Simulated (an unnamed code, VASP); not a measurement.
# Si7Se16 (V_Si): VASP beside the unnamed code, part 2 of 2

Aim: how closely do two programs agree when they are given the same cell, functional and k mesh? The cell is taken from a series of runs on this material, whose earlier steps may have relaxed, scaled, displaced or heated it; both programs get it as it stands.

VASP 6.6.1 and the unnamed code.

So far: The starting structure; the unnamed code: single point, HSE06.

In doubt: a hybrid run on one k-point (step 2), which bears on gaps, levels and energies.

## 3. VASP: single point, HSE06

Level of this step: HSE06, spin-polarised from a ferromagnetic start; plane waves and PAW (Si, Se) (VASP).

The same cell, functional, mesh and smearing now go to VASP, with its own data sets.

Lines of VASP's logs that name or quote its potential files are left out.

The run reads the wave functions of an earlier VASP run, which isn't shown here.

The input, INCAR:

```
SYSTEM = Si7Se16
PREC = Accurate
ENCUT = 400
EDIFF = 1E-06
NELM = 100
ISMEAR = -1
SIGMA = 0.01
LREAL = Auto
ALGO = Normal
LHFCALC = .TRUE.
AEXX = 0.25
GGA = PE
HFSCREEN = 0.208
LASPH = .TRUE.
NELECT = 125
NBANDS = 98
ISPIN = 2
MAGMOM = -0 -0 -0 -0 0 -0.01 0.02 0 0.19 0.03 0 0 0 0.19 0.03 0.01 -0 0 0 0.01 0.01 0 0
PRECFOCK = Fast
LORBIT = 11
LWAVE = .FALSE.
LCHARG = .FALSE.
ISIF = 2
NUPDOWN = 1
```

The input, POSCAR:

```
Si7Se16
1.0
    0.0000000000      9.3138401742      5.8558476182
    6.2931535200      0.0000000000      5.8558476182
    6.2931535200      9.3138401742      0.0000000000
Si Se
7 16
Direct
    0.0818256599      0.0832920827      0.4196693305
    0.5830017849      0.5834962725      0.9166472968
    0.9087344740      0.9094256625      0.0911294674
    0.1595288445      0.1569053369      0.8432642985
    0.3327507810      0.3323505546      0.1677697765
    0.6532041334      0.6555977893      0.3457068352
    0.8349246364      0.8370285040      0.6657413266
    0.1073966152      0.3116732316      0.4540198335
    0.6071277434      0.4885342700      0.5795986880
    0.6229329218      0.7927055990      0.9595176174
    0.0973662674      0.9705076701      0.0879270898
    0.9733094849      0.0999255179      0.8439146216
    0.3094649213      0.1054146599      0.1317496469
    0.4826882171      0.6092148428      0.3294119048
    0.7932903338      0.6262334789      0.6244646671
    0.2144048210      0.4226547296      0.7744426908
    0.3314941744      0.5814149824      0.9873002946
    0.6330431671      0.9440366488      0.3347053567
    0.8207036505      0.0973005793      0.5024267991
    0.0935651991      0.8228147272      0.5861703052
    0.4268357544      0.2068408993      0.5926062871
    0.5833271168      0.3313257919      0.0975691574
    0.9410052325      0.6346528219      0.0874598190
```

The input, KPOINTS:

```
Automatic mesh
0
Gamma
1 1 1
0 0 0
```

The projector-augmented-wave data sets are Si and Se (PBE family, release 64).

The run is started by

```
> export OMP_NUM_THREADS=3
> mpirun -np 1 vasp_gam
```

Numbers of over 12 decimals in the logs are rounded to 6 here.

The log of the run:

```text
[banner, memory and clock lines left out]
running    1 mpi-ranks, on    1 nodes
 distrk:  each k-point on    1 cores,    1 groups
 distr:  one band on    1 cores,    1 groups
 Offloading initialized ...    1 GPUs detected
 POSCAR found type information on POSCAR SiSe
 POSCAR found :  2 types and      23 ions
 LDA part: xc-table for (Slater+PW92), standard interpolation
 found WAVECAR, reading the header
 POSCAR, INCAR and KPOINTS ok, starting setup
 FFT: planning ... GRIDC
 FFT: planning ... GRID_SOFT
 FFT: planning ... GRID
 reading WAVECAR
 the WAVECAR file was read successfully
 initial charge from wavefunction
 entering main loop
       N       E                     dE             d eps       ncg     rms          rms(c)
DAV:   1    -0.120794196976E+03   -0.12079E+03   -0.41052E+00   396   0.632E+00    0.813E+00
DAV:   2    -0.120819307089E+03   -0.25110E-01   -0.23930E-01   448   0.117E+00    0.551E+00
DAV:   3    -0.120804941797E+03    0.14365E-01   -0.26362E-02   472   0.423E-01    0.332E+00
DAV:   4    -0.120802150658E+03    0.27911E-02   -0.64169E-03   472   0.194E-01    0.189E+00
DAV:   5    -0.120800808842E+03    0.13418E-02   -0.75858E-04   472   0.758E-02    0.107E+00
DAV:   6    -0.120800347829E+03    0.46101E-03   -0.44983E-04   480   0.533E-02    0.595E-01
DAV:   7    -0.120800227068E+03    0.12076E-03   -0.12570E-04   480   0.270E-02    0.337E-01
DAV:   8    -0.120800190425E+03    0.36643E-04   -0.22391E-05   480   0.123E-02    0.192E-01
DAV:   9    -0.120800181038E+03    0.93868E-05   -0.74688E-06   480   0.774E-03    0.108E-01
DAV:  10    -0.120800180009E+03    0.10294E-05   -0.28437E-06   384   0.496E-03    0.601E-02
DAV:  11    -0.120800180887E+03   -0.87812E-06   -0.12043E-06   256   0.332E-03
   1 F= -.12080018E+03 E0= -.12080018E+03  d E =-.331370E-12  mag=     1.0000
```

OUTCAR, selected parts (step 3):

```text
NELECT = 125

 ion  position               nearest neighbor table
   1  0.082  0.083  0.420-  19 2.29  20 2.29  13 2.29   8 2.29   7 2.89   5 2.93
   2  0.583  0.583  0.917-  22 2.29  17 2.29  10 2.29  15 2.29   5 2.94   7 2.96
   3  0.909  0.909  0.091-  18 2.27  23 2.27  12 2.29  11 2.29   4 2.92   6 2.98
   4  0.160  0.157  0.843-  21 2.25  16 2.25  12 2.27  11 2.27   3 2.92
   5  0.333  0.332  0.168-  17 2.27  22 2.27  13 2.28   8 2.28   1 2.93   2 2.94
   6  0.653  0.656  0.346-   9 2.19  14 2.19  18 2.37  23 2.37   3 2.98
   7  0.835  0.837  0.666-  20 2.28  19 2.28  10 2.30  15 2.30   1 2.89   2 2.96
   8  0.107  0.312  0.454-   5 2.28   1 2.29
   9  0.607  0.489  0.580-   6 2.19
  10  0.623  0.793  0.960-   2 2.29   7 2.30
  11  0.097  0.971  0.088-   4 2.27   3 2.29
  12  0.973  0.100  0.844-   4 2.27   3 2.29
  13  0.309  0.105  0.132-   5 2.28   1 2.29
  14  0.483  0.609  0.329-   6 2.19
  15  0.793  0.626  0.624-   2 2.29   7 2.30
  16  0.214  0.423  0.774-   4 2.25  21 2.52
  17  0.331  0.581  0.987-   5 2.27   2 2.29
  18  0.633  0.944  0.335-   3 2.27   6 2.37
  19  0.821  0.097  0.502-   7 2.28   1 2.29
  20  0.094  0.823  0.586-   7 2.28   1 2.29
  21  0.427  0.207  0.593-   4 2.25  16 2.52
  22  0.583  0.331  0.098-   5 2.27   2 2.29
  23  0.941  0.635  0.087-   3 2.27   6 2.37

  LATTYP: Found a face centered orthorhombic cell.
 ALAT       =    11.7116952364
 B/A-ratio  =     1.0746784975
 C/A-ratio  =     1.5905195595

 Subroutine GETGRP returns: Found  1 space group operations
 (whereof  1 operations were pure point group operations)

The static configuration has the point symmetry C_1 .

 Found      1 irreducible k-points:

   k-points           NKPTS =      1   k-points in BZ     NKDIM =      1   number of bands    NBANDS=     98

   dimension x,y,z NGX =    72 NGY =   56 NGZ =   80
   dimension x,y,z NGXF=   144 NGYF=  112 NGZF=  160

   ENCUT  =  400.0 eV  29.40 Ry    5.42 a.u.  17.94 14.02 18.33*2*pi/ulx,y,z

 k-points in reciprocal lattice and weights: Automatic mesh
   0.00000000  0.00000000  0.00000000       1.000

  exchange ACFDT corr.  =         0.00000000  see jH, gK, PRB 81, 115126

 average (electrostatic) potential at core
       1 -85.1121       2 -85.1157       3 -84.9977       4 -84.8585       5 -85.0792
       6 -84.3290       7 -84.9213       8 -52.7207       9 -51.5663      10 -52.7338
      11 -52.6862      12 -52.6825      13 -52.7182      14 -51.5901      15 -52.7357
      16 -52.7323      17 -52.6356      18 -52.4353      19 -52.6167      20 -52.6247
      21 -52.7137      22 -52.6308      23 -52.4419

 E-fermi :   1.8069

 spin component 1
 k-point     1 :       0.0000    0.0000    0.0000
  band No.  band energies     occupation
    ...
     60       0.6453      1.00000
     61       0.6537      1.00000
     62       1.2981      1.00000
     63       1.3563      1.00000
     64       3.8387      0.00000
     65       4.0037      0.00000
     66       4.3457      0.00000
     67       4.4777      0.00000
     68       4.5601      0.00000
     69       4.8722      0.00000
    ...

 spin component 2
 k-point     1 :       0.0000    0.0000    0.0000
  band No.  band energies     occupation
    ...
     58       0.3509      1.00000
     59       0.7015      1.00000
     60       0.7507      1.00000
     61       1.2095      1.00000
     62       1.5122      1.00000
     63       2.6173      0.00000
     64       3.8436      0.00000
     65       4.0144      0.00000
     66       4.3562      0.00000
     67       4.4910      0.00000
    ...

  Total       10.1965221      9.3600979     11.5108849     -1.9428034      0.0618653     -0.0668919
  in kB       23.7982913     21.8461093     26.8659637     -4.5344285      0.1443913     -0.1561231
  external PRESSURE =      24.1701214 kB  Pullay stress =       0.0000000 kB

  energy-cutoff  :      400.00
  volume of cell :      686.46
      direct lattice vectors                 reciprocal lattice vectors
     0.000000000  9.313840174  5.855847618    -0.079451423  0.053683549  0.085384735
     6.293153520  0.000000000  5.855847618     0.079451423 -0.053683549  0.085384735
     6.293153520  9.313840174  0.000000000     0.079451423  0.053683549 -0.085384735

 POSITION                                       TOTAL-FORCE (eV/Angst)
 -----------------------------------------------------------------------------------
      3.16521      4.67084      0.96690         0.000721      0.003417      0.006849
      9.44063     13.96749      6.83083        -0.001704      0.001810      0.006983
      6.29665      9.31257     10.64687        -0.002641     -0.004900     -0.059623
      6.29422      9.33986      1.85299         0.010756     -0.008352      0.135027
      3.14733      4.66177      3.89473        -0.000206      0.002344      0.006040
      6.30136      9.30370      7.66414         0.006828      0.014130      0.020590
      9.45716     13.97696      9.79070         0.000224      0.002741     -0.047539
      4.81862      5.22894      2.45401        -0.380912     -0.102794      0.036818
      6.72192     11.05298      6.41603        -0.074659     -0.322464      0.184324
     11.02701     14.73869      8.28976        -0.359426     -0.185589      0.080362
      6.66089      1.72579      6.25331        -0.073040     -0.401390      0.011711
      5.93973     16.92533      6.28470         0.069180      0.407418      0.002682
      1.49251      4.10940      2.42947         0.389492      0.104911      0.052529
      5.90692      7.56377      6.39402         0.051097      0.303835      0.167671
      7.87084     13.20474      8.31252         0.368526      0.182022      0.073410
      7.53352      9.20997      3.73052        -0.428866      0.055288     -0.338163
      9.87217     12.28304      5.34586        -0.056322      0.399921      0.020492
      8.04732      9.01346      9.23514        -0.333278      0.060327     -0.043224
      3.77418     12.32343      5.37569        -0.162245      0.408586      0.001644
      8.86696      6.33095      5.36618         0.160127     -0.395207      0.001158
      5.03104      9.49492      3.71071         0.434464     -0.062195     -0.298460
      2.69910      6.34176      5.35607         0.060398     -0.407049      0.013300
      4.54437      9.57896      9.22681         0.321485     -0.056810     -0.034581
 -----------------------------------------------------------------------------------
    total drift:                               -0.015974     -0.011780      0.007149

  FREE ENERGIE OF THE ION-ELECTRON SYSTEM (eV)
  ---------------------------------------------------
  free  energy   TOTEN  =      -120.8001808866 eV

  energy  without entropy=     -120.8001808866  energy(sigma->0) =     -120.80018089

 total charge
# of ion       s       p       d       tot
------------------------------------------
    1        0.734   0.838   0.000   1.572
    2        0.733   0.839   0.000   1.573
    3        0.735   0.844   0.000   1.579
    4        0.741   0.855   0.000   1.596
    5        0.731   0.852   0.000   1.583
    6        0.736   0.847   0.000   1.583
    7        0.742   0.846   0.000   1.588
    8        1.489   2.428   0.048   3.965
    9        1.492   2.385   0.032   3.910
   10        1.496   2.398   0.053   3.946
   11        1.488   2.433   0.049   3.970
   12        1.488   2.434   0.049   3.971
   13        1.489   2.428   0.048   3.966
   14        1.492   2.383   0.032   3.908
   15        1.496   2.397   0.053   3.945
   16        1.510   2.282   0.049   3.840
   17        1.493   2.422   0.051   3.966
   18        1.486   2.421   0.041   3.949
   19        1.497   2.405   0.052   3.954
   20        1.496   2.406   0.052   3.955
   21        1.510   2.285   0.048   3.843
   22        1.493   2.422   0.051   3.966
   23        1.486   2.420   0.041   3.947
--------------------------------------------------
tot         29.054  44.272   0.749  74.074

 magnetization (x)
# of ion       s       p       d       tot
------------------------------------------
    1       -0.000  -0.000   0.000  -0.001
    2       -0.001   0.000   0.000  -0.000
    3       -0.000  -0.001   0.000  -0.001
    4       -0.003  -0.001   0.000  -0.004
    5       -0.000   0.000   0.000  -0.000
    6       -0.004  -0.011   0.000  -0.015
    7       -0.001   0.022   0.000   0.022
    8        0.000   0.002   0.000   0.003
    9        0.007   0.263  -0.000   0.270
   10        0.008   0.024   0.003   0.034
   11       -0.000   0.002  -0.000   0.002
   12        0.000   0.003  -0.000   0.003
   13        0.000   0.002   0.000   0.003
   14        0.007   0.272  -0.000   0.279
   15        0.007   0.023   0.003   0.033
   16        0.000   0.016   0.001   0.016
   17       -0.000  -0.000   0.000  -0.000
   18       -0.000   0.004  -0.000   0.004
   19        0.000   0.005  -0.000   0.006
   20        0.000   0.007  -0.000   0.007
   21       -0.000   0.008   0.000   0.008
   22       -0.000   0.000   0.000   0.000
   23       -0.000   0.006  -0.000   0.005
--------------------------------------------------
tot          0.021   0.647   0.006   0.674
```

The run ends at a pressure of 2.42 GPa, with forces up to 0.55 eV/Å.

## 4. Comparison

Known differences besides the potentials themselves: exact exchange at q = 0 is treated differently, which shows on coarse meshes; VASP keeps PBE cores, the unnamed code makes them for the functional; the cutoff is 420 eV in the unnamed code and 400 eV in VASP (PREC = Accurate, projectors in real space); VASP takes a coarser grid for exact exchange (PRECFOCK = Fast); site moments are counted in spheres of each program's own size. Total energies have different zeros and are not compared.

The two programs side by side:

| quantity | unnamed code | VASP | difference |
| --- | --- | --- | --- |
| total moment, fixed by the input (μB) | 1.00 | 1.00 | 0.00 |
| moment on Se14 (μB) | 0.19 | 0.28 | -0.09 |
| moment on Se9 (μB) | 0.19 | 0.27 | -0.08 |

Forces on 10 of the 23 atoms, those with the largest forces and the largest differences (eV/Å; atoms numbered as in POSCAR):

| atom | unnamed code x, y, z | VASP x, y, z |
| --- | --- | --- |
| Se10 | -0.342, -0.173, 0.075 | -0.359, -0.186, 0.080 |
| Se11 | -0.066, -0.373, 0.014 | -0.073, -0.401, 0.012 |
| Se12 | 0.065, 0.381, 0.009 | 0.069, 0.407, 0.003 |
| Se15 | 0.347, 0.170, 0.074 | 0.369, 0.182, 0.073 |
| Se16 | -0.412, 0.053, -0.320 | -0.429, 0.055, -0.338 |
| Se18 | -0.301, 0.057, -0.047 | -0.333, 0.060, -0.043 |
| Se19 | -0.156, 0.381, 0.003 | -0.162, 0.409, 0.002 |
| Se20 | 0.150, -0.377, 0.000 | 0.160, -0.395, 0.001 |
| Se21 | 0.421, -0.061, -0.284 | 0.434, -0.062, -0.298 |
| Se22 | 0.056, -0.376, 0.017 | 0.060, -0.407, 0.013 |

The forces differ by 12 meV/Å r.m.s., which is 6.2 % of the r.m.s. force of 0.202 eV/Å (both taken over all components). The cell carries a charge of -1 e against a uniform background, so its pressure also hangs on how the neutralising background is counted, and in a defect's cell a gap may be the spacing between its levels.

## 5. Summary of results

```json
{
 "r.m.s. force difference (single point, HSE06)": "6.2 % of the r.m.s. force"
}
```

The r.m.s. force difference is 6.2 % of the r.m.s. force (single point, HSE06), beyond the 3 % picked in this series as the mark of a large difference. The data sets hold unlike numbers of valence electrons (285 in the unnamed code and 125 in VASP), so part of the differences may come from the potentials. What causes the difference of the single point, HSE06 pair stays open here. Such differences can come from data sets, numerical settings and the points named under the comparisons, not from the functional's error against experiment.

[Lines on the potential files, build, host, timing and source positions are cut from VASP's logs without a mark.]

[Logs are printed without paths, hosts, clocks, repeated set-up lines and the standing remarks that a program may print on its own settings, such as how far it seeks lower states.]

[Hosts, paths, dates, database ids (printed as entryN), source tags and the programs' standing remarks are cut or masked in the printed files.]

[VASP runs that did not converge can be left out without a line of their own.]
